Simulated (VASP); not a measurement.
# LaSb2Au: the relaxed cell at several levels, part 2 of 3

How close do the usual functionals, with and without dispersion, come to the cell of LaSb2Au? The start is a cell from a database of measured crystal structures.

VASP 6.6.1, plane waves and PAW; the level of theory is named at each step.

Still holding for the runs below: The k-mesh is coarse for a metal.

So far. Step 2 (Relaxation with LDA): It ends with a largest force of 0.008 eV/Å and a pressure of 0.01 GPa. The volume lies -3.4 % from that of the database's start, which holds the thermal and zero-point expansion of its experiment. LDA is known to overbind. The conventional cell has a = 4.437 and c = 10.072 Å.

**3. Relaxation with PBEsol**

This step: PBEsol; plane waves and PAW (La, Sb, Au) (VASP 6.6.1).

PBEsol restores the gradient expansion of exchange and is tuned for the cells of solids.

File INCAR:

```
SYSTEM = LaSb2Au
PREC = Accurate
ENCUT = 520
EDIFF = 1E-06
NELM = 100
ISMEAR = -1
SIGMA = 0.05
LREAL = .FALSE.
ALGO = Normal
GGA = PS
NBANDS = 40
LASPH = .TRUE.
LORBIT = 11
LWAVE = .FALSE.
LCHARG = .FALSE.
KPAR = 4
NCORE = 2
IBRION = 2
NSW = 60
ISIF = 3
EDIFFG = -0.01
```

File POSCAR:

```
LaSb2Au
1.0
    4.4360000000      0.0000000000      0.0000000000
    0.0000000000      4.4360000000      0.0000000000
    0.0000000000      0.0000000000     10.4320000000
La Sb Au
2 4 2
Direct
    0.5000000000      0.0000000000      0.7531500000
    0.0000000000      0.5000000000      0.2468500000
    0.5000000000      0.0000000000      0.1694000000
    0.0000000000      0.5000000000      0.8306000000
    0.0000000000      0.0000000000      0.5000000000
    0.5000000000      0.5000000000      0.5000000000
    0.0000000000      0.0000000000      0.0000000000
    0.5000000000      0.5000000000      0.0000000000
```

File KPOINTS:

```
Automatic mesh
0
Gamma
5 5 2
0 0 0
```

PAW data sets: La, Sb and Au (PBE family, release 64).

Launch:

```console
$ mpirun -np 8 vasp_std
```

The program printed:

```text
[banner, memory and clock lines left out]
running    8 mpi-ranks, on    1 nodes
 distrk:  each k-point on    2 cores,    4 groups
 distr:  one band on    2 cores,    1 groups

 POSCAR found type information on POSCAR LaSbAu
 POSCAR found :  3 types and       8 ions
 [... a notice as in an earlier step ...]

 LDA part: xc-table for (Slater+PW92), standard interpolation
 POSCAR, INCAR and KPOINTS ok, starting setup
 FFT: planning ... GRIDC
 FFT: planning ... GRID_SOFT
 FFT: planning ... GRID
 WAVECAR not read
 entering main loop
       N       E                     dE             d eps       ncg     rms          rms(c)
DAV:   1     0.597467876244E+03    0.59747E+03   -0.23363E+04   960   0.191E+03
DAV:   2     0.100057896459E+03   -0.49741E+03   -0.45766E+03  1144   0.367E+02
DAV:   3    -0.211422120540E+02   -0.12120E+03   -0.11574E+03  1400   0.181E+02
DAV:   4    -0.430018438175E+02   -0.21860E+02   -0.20620E+02  1768   0.697E+01
DAV:   5    -0.457294033350E+02   -0.27276E+01   -0.25423E+01  1816   0.226E+01    0.132E+01
DAV:   6    -0.434270619127E+02    0.23023E+01   -0.47908E+01  1696   0.417E+01    0.124E+01
DAV:   7    -0.432840323037E+02    0.14303E+00   -0.64349E+00  1616   0.197E+01    0.678E+00
DAV:   8    -0.431711528978E+02    0.11288E+00   -0.19153E+00  1536   0.792E+00    0.179E+00
DAV:   9    -0.431545476908E+02    0.16605E-01   -0.23767E-01  1656   0.360E+00    0.603E-01
DAV:  10    -0.431524363151E+02    0.21114E-02   -0.27741E-02  1568   0.104E+00    0.316E-01
DAV:  11    -0.431524781991E+02   -0.41884E-04   -0.70393E-03  1856   0.539E-01    0.116E-01
DAV:  12    -0.431526635707E+02   -0.18537E-03   -0.99827E-04  1776   0.125E-01    0.642E-02
DAV:  13    -0.431527972683E+02   -0.13370E-03   -0.47644E-04  1856   0.992E-02    0.351E-02
DAV:  14    -0.431528236143E+02   -0.26346E-04   -0.12847E-04  1896   0.522E-02    0.194E-02
DAV:  15    -0.431528352625E+02   -0.11648E-04   -0.10359E-04  1656   0.483E-02    0.543E-03
DAV:  16    -0.431528365489E+02   -0.12864E-05   -0.13252E-05  1568   0.222E-02    0.299E-03
DAV:  17    -0.431528367366E+02   -0.18773E-06   -0.13788E-06   944   0.676E-03
   1 F= -.43152837E+02 E0= -.43137018E+02  d E =-.431528E+02
 curvature:   0.00 expect dE= 0.000E+00 dE for cont linesearch  0.000E+00
 trial: gam= 0.00000 g(F)=  0.144E-01 g(S)=  0.181E-01 ort = 0.000E+00 (trialstep = 0.100E+01)
 search vector abs. value=  0.325E-01
 bond charge predicted
       N       E                     dE             d eps       ncg     rms          rms(c)
DAV:   1    -0.432562619455E+02   -0.10343E+00   -0.40500E+00  1480   0.150E+01    0.182E+00
DAV:   2    -0.431838461480E+02    0.72416E-01   -0.40247E-01  1496   0.502E+00    0.676E-01
DAV:   3    -0.431788065608E+02    0.50396E-02   -0.42584E-02  1608   0.145E+00    0.490E-01
DAV:   4    -0.431762638740E+02    0.25427E-02   -0.11950E-02  1656   0.699E-01    0.115E-01
DAV:   5    -0.431759735777E+02    0.29030E-03   -0.27492E-03  1608   0.349E-01    0.107E-01
DAV:   6    -0.431760217769E+02   -0.48199E-04   -0.32812E-04  1696   0.119E-01    0.442E-02
DAV:   7    -0.431760351637E+02   -0.13387E-04   -0.91895E-05  1832   0.531E-02    0.137E-02
DAV:   8    -0.431760385809E+02   -0.34172E-05   -0.11430E-05  1632   0.179E-02    0.811E-03
DAV:   9    -0.431760394641E+02   -0.88313E-06   -0.74431E-06  1536   0.160E-02
   2 F= -.43176039E+02 E0= -.43159974E+02  d E =-.232027E-01
[... from here on, the cycles between the ionic steps are left out ...]
   3 F= -.43180714E+02 E0= -.43164714E+02  d E =-.278773E-01
   4 F= -.43194105E+02 E0= -.43179060E+02  d E =-.133913E-01
   5 F= -.43199945E+02 E0= -.43186598E+02  d E =-.192306E-01
   6 F= -.43200017E+02 E0= -.43186487E+02  d E =-.193026E-01
   7 F= -.43200787E+02 E0= -.43187311E+02  d E =-.770078E-03
   8 F= -.43202089E+02 E0= -.43188783E+02  d E =-.207269E-02
   9 F= -.43202193E+02 E0= -.43188951E+02  d E =-.217602E-02
  10 F= -.43202745E+02 E0= -.43189584E+02  d E =-.551906E-03
  11 F= -.43202870E+02 E0= -.43189779E+02  d E =-.677032E-03
  12 F= -.43203037E+02 E0= -.43190114E+02  d E =-.167753E-03
 ZBRENT: can't locate minimum, use default step
 trial-energy change:   -0.000168  1 .order   -0.000171   -0.000190   -0.000152
 step:   2.1316(harm=  2.6294)  dis= 0.00523  next Energy=   -43.203339 (dE=-0.470E-03)
 bond charge predicted
       N       E                     dE             d eps       ncg     rms          rms(c)
DAV:   1    -0.432041881332E+02   -0.11505E-02   -0.93316E-02  1184   0.289E+00    0.170E-01
DAV:   2    -0.432036211080E+02    0.56703E-03   -0.38073E-03  1536   0.580E-01    0.913E-02
DAV:   3    -0.432033275448E+02    0.29356E-03   -0.73836E-04  1656   0.200E-01    0.264E-02
DAV:   4    -0.432033154697E+02    0.12075E-04   -0.83405E-05  1728   0.610E-02    0.155E-02
DAV:   5    -0.432033144125E+02    0.10572E-05   -0.20692E-05  1576   0.327E-02    0.912E-03
DAV:   6    -0.432033140402E+02    0.37234E-06   -0.19718E-06   888   0.141E-02
  13 F= -.43203314E+02 E0= -.43190884E+02  d E =-.444346E-03
 curvature:  -1.95 expect dE=-0.876E-04 dE for cont linesearch -0.103E-04
 trial: gam=-0.15590 g(F)=  0.999E-06 g(S)=  0.438E-04 ort = 0.546E-04 (trialstep = 0.853E+00)
 search vector abs. value=  0.415E-04
 reached required accuracy - stopping structural energy minimisation
```

Run time: 2.2 min. Hardware: 8 MPI ranks of AMD EPYC 9R14 (Zen 4), shared host; peak memory 2 GiB; 17 min of CPU time.

From OUTCAR (step 3):

```text
 Found     12 irreducible k-points:

   NELECT =      64.0000    total number of electrons

 E-fermi :   8.7585

 k-point     1 :       0.0000    0.0000    0.0000
  band No.  band energies     occupation
    ...
     27       7.0750      2.00000
     28       7.0750      2.00000
     29       7.3483      2.00000
     30       8.4368      1.99679
     31       8.6709      1.70473
     32       9.2158      0.00021
     33       9.2158      0.00021
     34      10.2202      0.00000
     35      10.6070      0.00000
     36      10.6777      0.00000
    ...

 k-point     2 :       0.2000    0.0000    0.0000
  band No.  band energies     occupation
    ...
     27       6.7820      2.00000
     28       7.0449      2.00000
     29       7.3859      2.00000
     30       8.4625      1.99465
     31       8.5532      1.96763
     32       8.8358      0.35142
     33       9.5601      0.00000
     34       9.9365      0.00000
     35      10.0666      0.00000
     36      10.2075      0.00000
    ...

  Total        0.0600617      0.0600617     -0.0074836      0.0000000      0.0000000      0.0000000
  in kB        0.4764186      0.4764186     -0.0593614      0.0000000      0.0000000      0.0000000
  external PRESSURE =       0.2978252 kB  Pullay stress =       0.0000000 kB

  energy-cutoff  :      520.00
  volume of cell :      201.99
      direct lattice vectors                 reciprocal lattice vectors
     4.462667379  0.000000000  0.000000000     0.224081231  0.000000000 -0.000000000
     0.000000000  4.462667379  0.000000000     0.000000000  0.224081231 -0.000000000
     0.000000000  0.000000000 10.142165020    -0.000000000 -0.000000000  0.098598277

 POSITION                                       TOTAL-FORCE (eV/Angst)
 -----------------------------------------------------------------------------------
      2.23133      0.00000      7.59102        -0.000000     -0.000000     -0.001620
      0.00000      2.23133      2.55114         0.000000      0.000000      0.001620
      2.23133      0.00000      1.76806        -0.000000     -0.000000     -0.002780
      0.00000      2.23133      8.37410         0.000000      0.000000      0.002780
      0.00000      0.00000      5.07108         0.000000      0.000000      0.000000
      2.23133      2.23133      5.07108         0.000000     -0.000000      0.000000
      0.00000      0.00000      0.00000         0.000000      0.000000      0.000000
      2.23133      2.23133      0.00000         0.000000     -0.000000      0.000000
 -----------------------------------------------------------------------------------
    total drift:                                0.000000      0.000000     -0.000000

  FREE ENERGIE OF THE ION-ELECTRON SYSTEM (eV)
  ---------------------------------------------------
  free  energy   TOTEN  =       -43.2033140402 eV

  energy  without entropy=      -43.1784536706  energy(sigma->0) =      -43.19088386

 total charge
# of ion       s       p       d       f       tot
--------------------------------------------------
    1        2.023   5.621   0.769   0.150   8.563
    2        2.023   5.621   0.769   0.150   8.563
    3        1.146   1.270   0.042   0.000   2.458
    4        1.146   1.270   0.042   0.000   2.458
    5        1.181   1.216   0.030   0.000   2.427
    6        1.181   1.216   0.030   0.000   2.427
    7        0.595   0.378   8.731   0.000   9.704
    8        0.595   0.378   8.731   0.000   9.704
--------------------------------------------------
tot          9.889  16.969  19.145   0.301  46.304

[... 9 parts as in an earlier step ...]

[... 5 further parts left out ...]
```

The PAW data sets were made with PBE, which is usual practice but a small mismatch for other functionals.

The steps of the relaxation:

```csv
step,energy less that of the first step (eV),largest force (eV/Å),pressure (GPa),volume (Å³)
1,0.0000,0.3703,-0.54,205.28
2,-0.0232,0.2783,0.36,202.74
3,-0.0279,0.2215,0.95,201.11
4,-0.0413,0.1734,0.53,201.74
5,-0.0471,0.1074,-0.02,202.58
6,-0.0472,0.1143,0.03,202.50
7,-0.0480,0.0962,-0.02,202.57
8,-0.0493,0.0430,-0.17,202.78
9,-0.0494,0.0230,-0.23,202.85
10,-0.0499,0.0195,-0.09,202.44
11,-0.0500,0.0205,0.04,202.07
12,-0.0502,0.0159,0.04,202.05
13,-0.0505,0.0028,0.03,201.99
```

```csv
"conventional cell, symmetrised",before,after,change
a (Å),4.436,4.463,+0.6 %
b (Å),4.436,4.463,+0.6 %
c (Å),10.432,10.142,-2.8 %
volume (Å³/atom),25.66,25.25,-1.6 %
```

The atoms that moved most (Å, as changes of fractional coordinates times the final cell):

```csv
atom,dx,dy,dz,length
Sb4,0.000,0.000,-0.050,0.050
Sb3,0.000,0.000,0.050,0.050
La2,0.000,0.000,0.048,0.048
La1,0.000,0.000,-0.048,0.048
```

Final coordinates:

```xyz
8
Lattice="4.4627 0.0000 0.0000 0.0000 4.4627 0.0000 0.0000 0.0000 10.1422" Properties=species:S:1:pos:R:3 pbc="T T T"
La    2.2313    0.0000    7.5910
La    0.0000    2.2313    2.5511
Sb    2.2313    0.0000    1.7681
Sb    0.0000    2.2313    8.3741
Sb    0.0000    0.0000    5.0711
Sb    2.2313    2.2313    5.0711
Au    0.0000    0.0000    0.0000
Au    2.2313    2.2313    0.0000
```

Numbers from this step:

* free energy (TOTEN): -43.20 eV
* energy at zero smearing: -43.19 eV
* Fermi energy: 8.758 eV
* pressure: 0.02978 GPa
* SCF cycles over all ionic steps: 95

It ends at 25.25 Å³/atom, -1.6 % from the start, with 0.03 GPa left. The conventional cell has a = 4.463 and c = 10.142 Å.

**4. Relaxation with r2SCAN**

This step: r2SCAN; plane waves and PAW (La, Sb, Au) (VASP 6.6.1).

r2SCAN adds the kinetic-energy density, costs more than a GGA and is run with LASPH.

INCAR, as its differences from that of step 3:

```diff
@@ -9,5 +9,5 @@
 ALGO = Normal
-GGA = PS
+METAGGA = R2SCAN
+LASPH = .TRUE.
 NBANDS = 40
-LASPH = .TRUE.
 LORBIT = 11
```

POSCAR is that of step 3.

KPOINTS is that of step 3.

Launch:

```console
$ mpirun -np 8 vasp_std
```

The program printed:

```text
[banner, memory and clock lines left out]
running    8 mpi-ranks, on    1 nodes
[...]
[... a notice as in an earlier step ...]

 LDA part: xc-table for (None), standard interpolation
 POSCAR, INCAR and KPOINTS ok, starting setup
[...]
entering main loop
       N       E                     dE             d eps       ncg     rms          rms(c)
DAV:   1     0.390367466631E+03    0.39037E+03   -0.24090E+04   960   0.197E+03
DAV:   2    -0.127705860284E+03   -0.51807E+03   -0.47731E+03  1136   0.378E+02
DAV:   3    -0.260907596801E+03   -0.13320E+03   -0.12748E+03  1400   0.191E+02
DAV:   4    -0.285528259590E+03   -0.24621E+02   -0.23027E+02  1824   0.768E+01
[...]
DAV:  14    -0.270294540101E+03    0.89624E-05   -0.13678E-04  1600   0.648E-02    0.130E-02
DAV:  15    -0.270294542863E+03   -0.27613E-05   -0.14310E-05  1552   0.284E-02    0.460E-03
DAV:  16    -0.270294542138E+03    0.72483E-06   -0.19253E-06   984   0.849E-03
   1 F= -.27029454E+03 E0= -.27028051E+03  d E =-.270295E+03
[... from here on, the cycles between the ionic steps are left out ...]
   2 F= -.27031991E+03 E0= -.27030653E+03  d E =-.253656E-01
   3 F= -.27036507E+03 E0= -.27035142E+03  d E =-.705267E-01
   4 F= -.27037763E+03 E0= -.27036338E+03  d E =-.125627E-01
   5 F= -.27039134E+03 E0= -.27037544E+03  d E =-.262696E-01
   6 F= -.27039134E+03 E0= -.27037548E+03  d E =-.262733E-01
   7 F= -.27039284E+03 E0= -.27037708E+03  d E =-.149376E-02
   8 F= -.27039374E+03 E0= -.27037837E+03  d E =-.239411E-02
   9 F= -.27039449E+03 E0= -.27037930E+03  d E =-.755171E-03
  10 F= -.27039500E+03 E0= -.27038002E+03  d E =-.126397E-02
  11 F= -.27039506E+03 E0= -.27038058E+03  d E =-.132747E-02
  12 F= -.27039521E+03 E0= -.27038049E+03  d E =-.147269E-02
  13 F= -.27039521E+03 E0= -.27038050E+03  d E =-.147220E-02
  14 F= -.27039521E+03 E0= -.27038052E+03  d E =-.146994E-02
  15 F= -.27039525E+03 E0= -.27038056E+03  d E =-.458251E-04
  16 F= -.27039534E+03 E0= -.27038063E+03  d E =-.131254E-03
  17 F= -.27039531E+03 E0= -.27038055E+03  d E =-.102729E-03
  18 F= -.27039536E+03 E0= -.27038063E+03  d E =-.151822E-03
[...]
reached required accuracy - stopping structural energy minimisation
```

Wall time 10 min (8 MPI ranks); peak memory 2.2 GiB; 80 min of CPU time.

Parts of OUTCAR (step 4):

```text
  Total        0.0438927      0.0438927      0.0569382      0.0000000      0.0000000      0.0000000
  in kB        0.3317610      0.3317610      0.4303641      0.0000000      0.0000000      0.0000000
  external PRESSURE =       0.3646287 kB  Pullay stress =       0.0000000 kB

 POSITION                                       TOTAL-FORCE (eV/Angst)
 -----------------------------------------------------------------------------------
      2.23341      0.00000      7.91029         0.000000      0.000000      0.003589
      0.00000      2.23341      2.71357        -0.000000     -0.000000     -0.003589
      2.23341      0.00000      1.77951        -0.000000     -0.000000     -0.006541
      0.00000      2.23341      8.84434         0.000000      0.000000      0.006541
      0.00000      0.00000      5.31193        -0.000000     -0.000000      0.000000
      2.23341      2.23341      5.31193        -0.000000      0.000000      0.000000
      0.00000      0.00000      0.00000        -0.000000      0.000000      0.000000
      2.23341      2.23341     -0.00000        -0.000000     -0.000000      0.000000
 -----------------------------------------------------------------------------------
    total drift:                                0.000000      0.000000     -0.000000

  FREE ENERGIE OF THE ION-ELECTRON SYSTEM (eV)
  ---------------------------------------------------
  free  energy   TOTEN  =      -270.3953580590 eV

  energy  without entropy=     -270.3659062142  energy(sigma->0) =     -270.38063214

[... 2 parts as in an earlier step ...]

[... 2 further parts left out ...]
[key lines of the parts left out:]
E-fermi :   8.2474
```

The steps of the relaxation:

```csv
step,energy less that of the first step (eV),largest force (eV/Å),pressure (GPa),volume (Å³)
1,0.0000,0.5472,2.80,205.28
2,-0.0254,0.2513,-2.37,218.87
3,-0.0705,0.3669,-0.24,212.66
4,-0.0831,0.2711,-0.17,212.40
5,-0.0968,0.0120,0.07,211.70
6,-0.0968,0.0209,0.07,211.72
7,-0.0983,0.0098,-0.09,212.14
8,-0.0992,0.0345,-0.30,212.76
9,-0.0999,0.0315,-0.22,212.55
10,-0.1005,0.0281,-0.13,212.33
11,-0.1005,0.0226,0.06,211.88
12,-0.1007,0.0248,-0.02,212.09
13,-0.1007,0.0255,-0.03,212.07
14,-0.1007,0.0270,-0.01,212.05
15,-0.1007,0.0217,-0.01,212.04
16,-0.1008,0.0122,0.02,212.00
17,-0.1008,0.0150,0.07,211.92
18,-0.1008,0.0065,0.04,211.97
```

```csv
"conventional cell, symmetrised",before,after,change
a (Å),4.436,4.467,+0.7 %
b (Å),4.436,4.467,+0.7 %
c (Å),10.432,10.624,+1.8 %
volume (Å³/atom),25.66,26.50,+3.3 %
```

The atoms that moved most (Å, as changes of fractional coordinates times the final cell):

```csv
atom,dx,dy,dz,length
La1,0.000,0.000,-0.091,0.091
La2,0.000,0.000,0.091,0.091
Sb4,0.000,0.000,0.020,0.020
Sb3,0.000,0.000,-0.020,0.020
```

Final coordinates:

```xyz
8
Lattice="4.4668 0.0000 0.0000 0.0000 4.4668 0.0000 0.0000 0.0000 10.6239" Properties=species:S:1:pos:R:3 pbc="T T T"
La    2.2334    0.0000    7.9103
La    0.0000    2.2334    2.7136
Sb    2.2334    0.0000    1.7795
Sb    0.0000    2.2334    8.8443
Sb    0.0000    0.0000    5.3119
Sb    2.2334    2.2334    5.3119
Au    0.0000    0.0000    0.0000
Au    2.2334    2.2334    0.0000
```

It ends at 26.50 Å³/atom, +3.3 % from the start, with 0.04 GPa left. The conventional cell has a = 4.467 and c = 10.624 Å.

(Part 2 of 3 ends here.)

[Lines on the potential files, build, host, timing and source positions are cut from VASP's logs without a mark.]

[Logs are printed without paths, hosts, clocks, repeated set-up lines and the standing remarks that a program may print on its own settings, such as how far it seeks lower states.]

[Hosts, paths, dates, database ids (printed as entryN), source tags and the programs' standing remarks are cut or masked in the printed files.]

[A measured line is paired with the nearest computed mode of its activity, which favours agreement.]

[In band tables of VASP the shares of atoms and orbitals are scaled to a sum of 1 inside the atoms' spheres.]
